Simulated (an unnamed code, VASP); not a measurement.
**MnAs: VASP beside the unnamed code**

One calculation is typed for both programs; each brings its own data sets and cutoff. How far apart do they land?

Calculated with the unnamed code; plane waves, with VASP 6.6.1 beside it; single point at PBEsol.

The database entry behind the starting cell differs from later determinations by our own check (0.1 to 0.3 % short, probably kX units), so it need not match the best structure at ambient conditions.

### Step 1. The starting structure

It takes space group P6_3/mmc (No. 194, hexagonal). Conventional cell: a = 3.710 Å, b = 3.710 Å, c = 5.691 Å, α = 90.00°, β = 90.00°, γ = 120.00°. As has 6 Mn at 2.57 Å nearest. Mn has 6 As at 2.57 Å and 2 Mn at 2.85 Å nearest. Farther neighbours are not listed.

### Step 2. The unnamed code: single point, PBEsol

The unnamed code runs on its default PAW (the set named soft_2) files.

A single point gives forces, pressure and levels at one fixed geometry, so differences don't come from the geometry; what else differs is listed under the comparison.

Contents of input.yaml:

```yaml
crystal:
  lattice:
    - [3.71, 0.0, 0.0]
    - [-1.855, 3.212954248, 0.0]
    - [0.0, 0.0, 5.691]
  atoms:
    - { symbol: As, position: [0.6666666667, 0.3333333333, 0.75] }
    - { symbol: As, position: [0.3333333333, 0.6666666667, 0.25] }
    - { symbol: Mn, position: [0.0, 0.0, 0.5], spin: 4.0 }
    - { symbol: Mn, position: [0.0, 0.0, 0.0], spin: 4.0 }
hamiltonian:
  xc: pbesol
  pseudopotentials: { kind: paw }
magnetization:
  spin_polarized: true
kpoints:
  mp_grid: { grid: [6, 6, 4] }
scf:
  occupations: { method: gaussian, width: 0.05 }
  n_extra_bands: 11
output:
  forces: true
  stress: true
  eigenvalues: true
```

Run with:

```console
$ dft run input.yaml --threads 2 --pin off --max-ram 4608MiB --backend cpu --events-out ev --progress --plain --runs-dir out
```

Numbers of over 12 decimals in the logs are rounded to 6 here.

The program printed:

```text
scf.n_extra_bands = 11 over 30 filled bands (N_el = 60.0): the run solves 41 bands
Engine: dft, x86_64-unknown-linux-gnu
Pseudopotentials: kind: paw
Pseudopotential: As, paw, valence charge 15, recommended cutoff 420 eV (normal), As.paw
Pseudopotential: Mn, paw, valence charge 15, recommended cutoff 420 eV (normal), Mn.paw
Functional definition: PBEsol
  exchange = pbesol_x
  correlation = pbesol_c
Crystal: 4 atoms, lattice volume = 67.837 Å³
Basis set: ecut = 420 eV, 1339 PW (Γ), exchange–correlation on 50×50×80 points (8 copies of the dense FFT grid, shifted against one another)
Bands: 41, of which v1, the nominal top of the filled ones, is band 30 counted from 1 (29 counted from 0)
Symmetry: 24 space group operations
Space group: P63/mmc (ITA 194), of the structure as read, at distance tolerance 4.1e-5 Å
Magnetic group: BNS 194.263 (UNI 1493), of the structure as read, at distance tolerance 4.1e-5 Å
k-points: 21 of 144
Non-local potential: As, projectors of the file, l = 0: 2, l = 1: 2, l = 2: 3, l = 3: 1
Non-local potential: Mn, projectors of the file, l = 0: 3, l = 1: 2, l = 2: 3, l = 3: 1
PAW form: soft (Blöchl's): semilocal exchange-correlation on the pseudo side does not see the compensation charge
PAW frozen core: As, regenerated for the run's functional, and the local potential with it (the file was generated under x = pbe(κ = 0.804, μ = 0.219515), c = pbe(β = 0.066725))
PAW frozen core: Mn, regenerated for the run's functional, and the local potential with it (the file was generated under x = pbe(κ = 0.804, μ = 0.219515), c = pbe(β = 0.066725))
PAW one-centre angular grid: As, 590 points (default); XC on 64 Gauss nodes
PAW one-centre angular grid: Mn, 590 points (default); XC on 64 Gauss nodes
Initial density: superposition of atomic densities (chi_scale 0.1, normalization cell)
Starting moments: Σ|m| = 8 μB on 2 of 4 sites
Initial wavefunctions: pseudopotential atomic-orbital guess
Functional: x = pbesol(κ = 0.804, μ = 0.123457), c = pbesol(β = 0.046)
iter 1 solved again at ethr=1.11e-3 eV; its pass at ethr=3.10e-3 eV (dr2=6.67e-1 eV) is discarded
SCF iter   1: F=—  HF=-17363.496342 eV  |F-HF|=—  |Δ(HF+E_count)|=         —  Δρ=4.50e-2 (↑4.50e-2 ↓2.66e-2)  dr2=6.71e-1  dr2_m=6.61e-1  M=6.366 μB ∫|m|=6.958 μB  β_m=0.30  ethr=1.11e-3  ⟨swp⟩=1.3  Hψ=7856  notcnv=0
Mixer restart at iter 1: flushing history
preconditioner: auto → Resta (q_TF=auto, 2.673 Å⁻¹)  ε∞=8.0  [insulator: Δε(μ)=0.050 eV  Ē_g=8.332 eV  σ=0.050 eV  W_gap=0.52  n_scr=22 (ndim 8)  ℏωp=22.1 eV  f_vac=0.000  D(μ)=2.12/eV (n_scr^D=22)  ε∞_Penn≈8.0]
spin=Collinear: Resta preconditioning applied to the charge; magnetization (m = ρ↑ − ρ↓) channel mixes plain (no charge-response kernel on spin).
SCF iter   2: F=—  HF=-17363.300293 eV  |F-HF|=—  |Δ(HF+E_count)|=   1.96e-1  Δρ=2.31e-2 (↑1.89e-2 ↓2.31e-2)  dr2=2.28e-1  dr2_m=2.17e-1  M=6.392 μB ∫|m|=7.064 μB  β_m=0.43  ethr=1.11e-3  ⟨swp⟩=2.0  Hψ=2298  notcnv=0
preconditioner: auto → Kerker (q_TF=auto, 2.673 Å⁻¹)  [metal: Δε(μ)=0.041 eV  Ē_g=8.302 eV  σ=0.050 eV  W_gap=0.41  n_scr=22 (ndim 8)  ℏωp=22.1 eV  f_vac=0.000  D(μ)=2.34/eV (n_scr^D=22)]
spin=Collinear: Kerker preconditioning applied to the charge; magnetization (m = ρ↑ − ρ↓) channel mixes plain (no charge-response kernel on spin).
SCF iter   3: F=—  HF=-17363.735448 eV  |F-HF|=—  |Δ(HF+E_count)|=         —  Δρ=1.82e-2 (↑7.48e-3 ↓1.82e-2)  dr2=3.47e-1  dr2_m=6.46e-2  M=6.307 μB ∫|m|=7.032 μB  β_m=0.43  ethr=3.80e-4  ⟨swp⟩=2.0  Hψ=2452  notcnv=0  defer=96
Mixer restart at iter 3: flushing history
SCF iter   4: F=—  HF=-17364.038189 eV  |F-HF|=—  |Δ(HF+E_count)|=   3.03e-1  Δρ=1.25e-2 (↑6.55e-3 ↓1.25e-2)  dr2=1.75e-1  dr2_m=3.97e-2  M=6.262 μB ∫|m|=6.982 μB  β_m=0.72  ethr=3.80e-4  ⟨swp⟩=2.1  Hψ=2310  notcnv=0  defer=127
SCF iter   5: F=—  HF=-17364.168785 eV  |F-HF|=—  |Δ(HF+E_count)|=   1.31e-1  Δρ=3.68e-3 (↑3.68e-3 ↓2.16e-3)  dr2=3.63e-2  dr2_m=6.17e-4  M=6.203 μB ∫|m|=6.937 μB  β_m=0.66  ethr=2.92e-4  ⟨swp⟩=2.2  Hψ=2550  notcnv=0  defer=133
SCF iter   6: F=—  HF=-17364.147126 eV  |F-HF|=—  |Δ(HF+E_count)|=   2.17e-2  Δρ=2.56e-3 (↑2.37e-3 ↓2.56e-3)  dr2=9.39e-3  dr2_m=2.46e-4  M=6.193 μB ∫|m|=6.907 μB  β_m=0.83  ethr=6.06e-5  ⟨swp⟩=2.3  Hψ=2786  notcnv=0  defer=137
SCF iter   7: F=—  HF=-17364.162122 eV  |F-HF|=—  |Δ(HF+E_count)|=   1.50e-2  Δρ=1.59e-3 (↑1.03e-3 ↓1.59e-3)  dr2=3.59e-3  dr2_m=1.42e-4  M=6.223 μB ∫|m|=6.933 μB  β_m=0.92  ethr=1.57e-5  ⟨swp⟩=2.0  Hψ=2442  notcnv=0  defer=145
SCF iter   8: F=—  HF=-17364.164096 eV  |F-HF|=—  |Δ(HF+E_count)|=   1.97e-3  Δρ=7.12e-4 (↑7.12e-4 ↓2.94e-4)  dr2=7.11e-4  dr2_m=3.70e-5  M=6.239 μB ∫|m|=6.955 μB  β_m=0.96  ethr=5.99e-6  ⟨swp⟩=2.0  Hψ=3220  notcnv=0  defer=146
SCF iter   9: F=—  HF=-17364.164013 eV  |F-HF|=—  |Δ(HF+E_count)|=   8.26e-5  Δρ=2.60e-4 (↑2.60e-4 ↓1.36e-4)  dr2=1.17e-4  dr2_m=3.12e-6  M=6.239 μB ∫|m|=6.954 μB  β_m=0.80  ethr=1.19e-6  ⟨swp⟩=2.0  Hψ=2357  notcnv=0  defer=146
SCF iter  10: F=—  HF=-17364.163980 eV  |F-HF|=—  |Δ(HF+E_count)|=   3.33e-5  Δρ=5.24e-5 (↑4.79e-5 ↓5.24e-5)  dr2=3.22e-6  dr2_m=1.03e-6  M=6.238 μB ∫|m|=6.952 μB  β_m=0.90  ethr=1.95e-7  ⟨swp⟩=2.0  Hψ=2633  notcnv=0  defer=146
SCF iter  11: F=—  HF=-17364.163982 eV  |F-HF|=—  |Δ(HF+E_count)|=   2.18e-6  Δρ=1.72e-5 (↑9.13e-6 ↓1.72e-5)  dr2=4.65e-7  dr2_m=3.77e-8  M=6.238 μB ∫|m|=6.952 μB  β_m=0.95  ethr=5.36e-9  ⟨swp⟩=2.3  Hψ=2356  notcnv=0  defer=146
SCF iter  12: F=—  HF=-17364.163982 eV  |F-HF|=—  |Δ(HF+E_count)|=   2.60e-7  Δρ=9.41e-6 (↑9.41e-6 ↓3.76e-6)  dr2=1.13e-7  dr2_m=6.78e-9  M=6.237 μB ∫|m|=6.952 μB  β_m=0.97  ethr=7.76e-10  ⟨swp⟩=2.0  Hψ=2083  notcnv=0  defer=146
SCF iter  13: F=—  HF=-17364.163982 eV  |F-HF|=—  |Δ(HF+E_count)|=   1.40e-8  Δρ=1.35e-6 (↑1.35e-6 ↓9.79e-7)  dr2=3.68e-9  dr2_m=1.22e-10  M=6.237 μB ∫|m|=6.952 μB  β_m=0.99  ethr=1.88e-10  ⟨swp⟩=2.0  Hψ=2047  notcnv=0  defer=146
SCF iter  14: F=-17364.163982 eV  HF=-17364.163982 eV  |F-HF|=1.72e-9  |Δ(HF+E_count)|=  9.46e-11  Δρ=8.77e-7 (↑7.47e-7 ↓8.77e-7)  dr2=1.98e-9  dr2_m=1.09e-11  M=6.237 μB ∫|m|=6.952 μB  ethr=6.14e-12  ⟨swp⟩=7.0  Hψ=6447  notcnv=0
SCF 1 converged in 14 iterations: F = -17364.163982 eV  dr2 = 1.98e-9
  greatest PAW one-centre occupation: 1.002 electrons in one spin orbital (limit 2), on the Mn atom at site 2 (counted from 0), in its partial waves of l = 1
SCF converged after 14 iterations
Magnetization: 6.2374 μB (33.1187 up, 26.8813 down)
Absolute magnetization: 6.9493 μB (∫|ρ↑−ρ↓|, with the PAW one-centre terms)
Spin contamination: 0.2390 ħ² per cell (⟨S²⟩ above its minimum at these occupations)
Per-site moments (μB) at R_I (Å): [(-0.117637, 1.060715), (-0.117637, 1.060715), (3.123556, 1.060715), (3.123556, 1.060715)]
Free energy (F): -17364.163982 eV
Harris-Foulkes:  -17364.163982 eV  (|F-HF|=1.72e-9)
Internal energy: -17364.161446 eV  (E = F + TS)
E sigma→0 (E₀):  -17364.162714 eV
Entropy (-TS):   -0.002537 eV (-0.634 meV/atom)
Fermi energy:    13.166641 eV
--- Per-component energies (eV) ---
  E_band       = -921.285095
  E_kinetic    = 812.907950
  E_local      = -7134.832560  (includes V_loc(G=0)·N_el)
  E_nonlocal   = -840.669290
  E_hartree    = 3416.038596
  E_xc         = -381.153426
  E_vxc        = -446.153737  (∫ρ·V_xc dr)
  E_paw        = -6133.968005  (= ΣΔE_a)
  E_vpaw       = -144.617442  (= ΣTr[D̂ρ^β])
  E_aug_tail   = -0.000007  (compensation charges beyond the density's cutoff)
  E_ewald      = -7104.756863
  E_core_change = 2.272158  (= ΣΔE_core)
  E_smearing   = -0.002537  (= −TS)
  E_closure    = -0.000000  (closes the sum)
  Σ components = -17364.163982   (vs F -17364.163982, Δ=0.00e0)
--- Forces (eV/Å), atoms counted from 1 ---
  atom   1  As    -0.00000000     0.00000000     0.00000000
  atom   2  As    -0.00000000    -0.00000000    -0.00000000
  atom   3  Mn     0.00000000    -0.00000000     0.00000000
  atom   4  Mn    -0.00000000     0.00000000    -0.00000000
  max |Σ_I F_I| component: 3.47e-18 eV/Å
--- Stress (GPa, compression-positive) ---
       -7.779304      -0.000000       0.000000
       -0.000000      -7.779304      -0.000000
        0.000000      -0.000000     -10.560796
  P = ⅓ Tr σ = -8.7065 GPa (-87.065 kbar)
--- Band table (eV; the first three rows and the last of 42) ---
  k-point 0 ↑: bands = [... 26 lower, 10.4504, 10.4504, 11.3291, 11.3291, 12.6995, 13.6790, 13.6790, 14.6072, ... 7 higher]
  k-point 1 ↑: bands = [... 26 lower, 10.3468, 10.3468, 11.0341, 11.0341, 12.3786, 13.3094, 14.2308, 14.2308, ... 7 higher]
  k-point 2 ↑: bands = [... 26 lower, 10.6335, 10.6335, 10.6335, 10.6335, 12.1001, 12.1001, 15.1637, 15.1637, ... 7 higher]
  k-point 20 ↓: bands = [... 26 lower, 13.5603, 13.5603, 13.7002, 13.7002, 14.3116, 14.3116, 14.5923, 14.5923, ... 7 higher]
```

Elapsed: 2.7 s, on 2 threads of Intel Xeon 6975P-C (Granite Rapids), shared host; peak memory 0.5 GiB; 5.1 s of CPU time.

The column dr2 measures how far the density is from self-consistency, as an energy; F and HF (Harris–Foulkes) agree once it is small.

The run ends at a pressure of -8.71 GPa.

### Step 3. VASP: single point, PBEsol

The same cell, functional, mesh and smearing now go to VASP, with its own data sets and cutoff.

Lines of VASP's logs that name or quote its potential files are left out.

Contents of INCAR:

```
SYSTEM = MnAs
PREC = Accurate
ENCUT = 400
EDIFF = 1E-05
NELM = 100
ISMEAR = 0
SIGMA = 0.05
LREAL = .FALSE.
ALGO = Normal
GGA = PS
NBANDS = 26
ISPIN = 2
MAGMOM = 0 0 4 4
LMAXMIX = 4
LORBIT = 11
LWAVE = .FALSE.
LCHARG = .FALSE.
KPAR = 4
```

Contents of POSCAR:

```
MnAs
1.0
    3.7100000000      0.0000000000      0.0000000000
   -1.8550000000      3.2129542480      0.0000000000
    0.0000000000      0.0000000000      5.6910000000
As Mn
2 2
Direct
    0.6666666667      0.3333333333      0.7500000000
    0.3333333333      0.6666666667      0.2500000000
    0.0000000000      0.0000000000      0.5000000000
    0.0000000000      0.0000000000      0.0000000000
```

Contents of KPOINTS:

```
Automatic mesh
0
Gamma
6 6 4
0 0 0
```

Potentials, in the order of the species: As and Mn_pv (PBE family, release 64).

Run with:

```console
$ mpirun -np 4 vasp_std
```

The program printed:

```text
[banner, memory and clock lines left out]
running    4 mpi-ranks, on    1 nodes
 distrk:  each k-point on    1 cores,    4 groups
 distr:  one band on    1 cores,    1 groups

 POSCAR found type information on POSCAR AsMn
 POSCAR found :  2 types and       4 ions
|                                                                             |
|               ----> ADVICE to this user running VASP <----                  |
|                                                                             |
|     You enforced a specific xc type in the INCAR file but a different       |
|     [... a line on the potential file left out ...]
|     I HOPE YOU KNOW WHAT YOU ARE DOING!                                     |
|                                                                             |

 LDA part: xc-table for (Slater+PW92), standard interpolation
 POSCAR, INCAR and KPOINTS ok, starting setup
 FFT: planning ... GRIDC
 FFT: planning ... GRID_SOFT
 FFT: planning ... GRID
 WAVECAR not read
 entering main loop
       N       E                     dE             d eps       ncg     rms          rms(c)
DAV:   1     0.291609436807E+03    0.29161E+03   -0.17738E+04  2448   0.125E+03
DAV:   2    -0.148383648059E+02   -0.30645E+03   -0.29383E+03  2236   0.368E+02
DAV:   3    -0.327642472334E+02   -0.17926E+02   -0.17417E+02  2514   0.946E+01
DAV:   4    -0.331798096853E+02   -0.41556E+00   -0.41313E+00  2454   0.133E+01
DAV:   5    -0.331846751848E+02   -0.48655E-02   -0.48638E-02  2428   0.174E+00    0.189E+01
DAV:   6    -0.340167227954E+02   -0.83205E+00   -0.39681E+01  2300   0.632E+01    0.223E+01
DAV:   7    -0.301523378889E+02    0.38644E+01   -0.17251E+01  2272   0.456E+01    0.599E+00
DAV:   8    -0.302571446900E+02   -0.10481E+00   -0.11704E+00  2298   0.629E+00    0.315E+00
DAV:   9    -0.302530072401E+02    0.41374E-02   -0.17496E-01  2332   0.341E+00    0.158E+00
DAV:  10    -0.302513979347E+02    0.16093E-02   -0.23423E-02  2348   0.977E-01    0.893E-01
DAV:  11    -0.302544464821E+02   -0.30485E-02   -0.85982E-03  2348   0.822E-01    0.266E-01
DAV:  12    -0.302547694594E+02   -0.32298E-03   -0.13791E-03  2488   0.284E-01    0.572E-02
DAV:  13    -0.302547514378E+02    0.18022E-04   -0.10459E-04  2376   0.673E-02    0.385E-02
DAV:  14    -0.302547580048E+02   -0.65671E-05   -0.37732E-05  2070   0.511E-02
   1 F= -.30254758E+02 E0= -.30253333E+02  d E =-.284928E-02  mag=     6.2268
```

Hardware: 4 MPI ranks of Intel Xeon Platinum 8375C at 2.90GHz (Ice Lake), shared host.

From OUTCAR (step 3):

```text
ion  position               nearest neighbor table
   1  0.667  0.333  0.750-   3 2.57   4 2.57   3 2.57   4 2.57   3 2.57   4 2.57
   2  0.333  0.667  0.250-   3 2.57   4 2.57   3 2.57   4 2.57   3 2.57   4 2.57
   3  0.000  0.000  0.500-   1 2.57   2 2.57   2 2.57   1 2.57   1 2.57   2 2.57   4 2.85   4 2.85

  LATTYP: Found a hexagonal cell.
 ALAT       =     3.7100000000
 C/A-ratio  =     1.5339622642

 Subroutine GETGRP returns: Found 24 space group operations
 (whereof 12 operations were pure point group operations)

The static configuration has the point symmetry D_3d.
 The point group associated with its full space group is D_6h.

 Found     21 irreducible k-points:

   k-points           NKPTS =     21   k-points in BZ     NKDIM =     21   number of bands    NBANDS=     26

   dimension x,y,z NGX =    24 NGY =   24 NGZ =   40
   dimension x,y,z NGXF=    48 NGYF=   48 NGZF=   80

   ENCUT  =  400.0 eV  29.40 Ry    5.42 a.u.   6.05  6.05  9.28*2*pi/ulx,y,z

   NELECT =      36.0000    total number of electrons

 k-points in reciprocal lattice and weights: Automatic mesh
   0.00000000  0.00000000  0.00000000       0.007
   0.16666667  0.00000000  0.00000000       0.042
   0.33333333 -0.00000000  0.00000000       0.042
   0.50000000  0.00000000  0.00000000       0.021
   0.16666667  0.16666667  0.00000000       0.042
   0.33333333  0.16666667  0.00000000       0.083
   0.33333333  0.33333333  0.00000000       0.014
   0.00000000  0.00000000  0.25000000       0.014
   0.16666667  0.00000000  0.25000000       0.083
[...]
0.33333333  0.16666667  0.50000000       0.083
   0.33333333  0.33333333  0.50000000       0.014

 average (electrostatic) potential at core
       1 -47.8884       2 -47.8884       3 -68.0133       4 -68.0133

 E-fermi :   6.7001

 spin component 1
 k-point     1 :       0.0000    0.0000    0.0000
  band No.  band energies     occupation
    ...
     15       3.9808      1.00000
     16       3.9808      1.00000
     17       4.8579      1.00000
     18       4.8579      1.00000
     19       6.2343      1.00000
     20       7.2380      0.00000
     21       7.2380      0.00000
     22       8.1634      0.00000
     23       9.5282      0.00000
     24       9.5282      0.00000
    ...

 k-point     2 :       0.1667    0.0000    0.0000
  band No.  band energies     occupation
    ...
     17       4.7508      1.00000
     18       4.8471      1.00000
     19       5.7550      1.00000
     20       6.1603      1.00000
     21       6.6904      0.60849
     22       7.9597      0.00000
     23       8.5213      0.00000
     24       9.5148      0.00000
     25      11.6801      0.00000
     26      13.1854      0.00000

 k-point     3 :       0.3333   -0.0000    0.0000
  band No.  band energies     occupation
    ...
     18       4.8266      1.00000
     19       4.8524      1.00000
     20       5.5402      1.00000
     21       5.7786      1.00000
     22       6.5440      0.99999
     23       8.2834      0.00000
     24       9.7109      0.00000
     25      11.3503      0.00000
     26      12.3018      0.00000

 k-point     4 :       0.5000    0.0000    0.0000
  band No.  band energies     occupation
    ...
     18       4.5797      1.00000
     19       4.6112      1.00000
     20       4.8182      1.00000
     21       5.0838      1.00000
     22       6.1130      1.00000
     23       7.7370      0.00000
     24       9.8237      0.00000
     25      11.3604      0.00000
     26      11.4727      0.00000

 k-point     5 :       0.1667    0.1667    0.0000
  band No.  band energies     occupation
    ...
     17       4.6635      1.00000
     18       4.8151      1.00000
     19       4.8743      1.00000
     20       5.6168      1.00000
     21       5.9916      1.00000
     22       8.0106      0.00000
     23       8.0992      0.00000
     24       8.5266      0.00000
     25      11.7572      0.00000
     26      13.3142      0.00000

 k-point     6 :       0.3333    0.1667    0.0000
  band No.  band energies     occupation
    ...
     17       4.6073      1.00000
     18       4.7290      1.00000
     19       4.7910      1.00000
     20       4.8300      1.00000
     21       5.4806      1.00000
     22       6.7577      0.05166
     23       7.6162      0.00000
     24       8.0822      0.00000
     25      10.4647      0.00000
     26      12.8499      0.00000

  Total       -3.4114109     -3.4114109     -4.5310650      0.0000000      0.0000000     -0.0000000
  in kB      -80.5707812    -80.5707812   -107.0147978      0.0000000      0.0000000     -0.0000000
  external PRESSURE =     -89.3854534 kB  Pullay stress =       0.0000000 kB

  energy-cutoff  :      400.00
  volume of cell :       67.84
      direct lattice vectors                 reciprocal lattice vectors
     3.710000000  0.000000000  0.000000000     0.269541779  0.155620019  0.000000000
    -1.855000000  3.212954248  0.000000000     0.000000000  0.311240037  0.000000000
     0.000000000  0.000000000  5.691000000     0.000000000  0.000000000  0.175716043

 POSITION                                       TOTAL-FORCE (eV/Angst)
 -----------------------------------------------------------------------------------
      1.85500      1.07098      4.26825        -0.000000      0.000000      0.000000
     -0.00000      2.14197      1.42275         0.000000      0.000000      0.000000
      0.00000      0.00000      2.84550        -0.000000      0.000000      0.000000
      0.00000      0.00000      0.00000        -0.000000      0.000000      0.000000
 -----------------------------------------------------------------------------------
    total drift:                               -0.000000      0.000000     -0.000000

  FREE ENERGIE OF THE ION-ELECTRON SYSTEM (eV)
  ---------------------------------------------------
  free  energy   TOTEN  =       -30.2547580048 eV

  energy  without entropy=      -30.2519087236  energy(sigma->0) =      -30.25333336

 total charge
# of ion       s       p       d       tot
------------------------------------------
    1        1.229   1.500   0.050   2.778
    2        1.229   1.500   0.050   2.778
    3        0.283   6.242   5.059  11.584
    4        0.283   6.242   5.059  11.584
--------------------------------------------------
tot          3.024  15.484  10.217  28.724

 magnetization (x)
# of ion       s       p       d       tot
------------------------------------------
    1        0.010  -0.139   0.008  -0.122
    2        0.010  -0.139   0.008  -0.122
    3        0.035   0.023   3.112   3.170
    4        0.035   0.023   3.112   3.170
--------------------------------------------------
tot          0.090  -0.233   6.239   6.096

[... 6 further parts left out ...]
```

The run ends at a pressure of -8.94 GPa.

### Step 4. Comparison

Known differences besides the potentials themselves: the data sets hold 60 valence electrons in the unnamed code (default PAW (the set named soft_2) files) and 36 in VASP; the cutoff is 420 eV in the unnamed code and 400 eV in VASP; the unnamed code makes its cores anew for this functional, VASP keeps those of its PBE data sets; VASP leaves aspherical gradient terms in its spheres out (LASPH is not set), the unnamed code keeps them; site moments are counted in spheres of each program's own size. Total energies have different zeros and are not compared.

Compared:

```tsv
quantity	unnamed code	VASP	difference
pressure (GPa)	-8.71	-8.94	+0.23
total moment (μB)	6.24	6.23	+0.01
moment on Mn3 (μB)	3.12	3.17	-0.05
moment on Mn4 (μB)	3.12	3.17	-0.05
moment on As1 (μB)	-0.12	-0.12	0.00
moment on As2 (μB)	-0.12	-0.12	0.00
```

### Step 5. Results

```
difference in total moment (single point, PBEsol) : 0.011 μB
```

The difference in total moment is 0.011 μB (single point, PBEsol). Such differences can come from data sets, numerical settings and the points named under the comparisons, not from the functional's error against experiment.

[Lines on the potential files, build, host, timing and source positions are cut from VASP's logs without a mark.]

[Logs are printed without paths, hosts, clocks, repeated set-up lines and the standing remarks that a program may print on its own settings, such as how far it seeks lower states.]

[Hosts, paths, dates, database ids (printed as entryN), source tags and the programs' standing remarks are cut or masked in the printed files.]
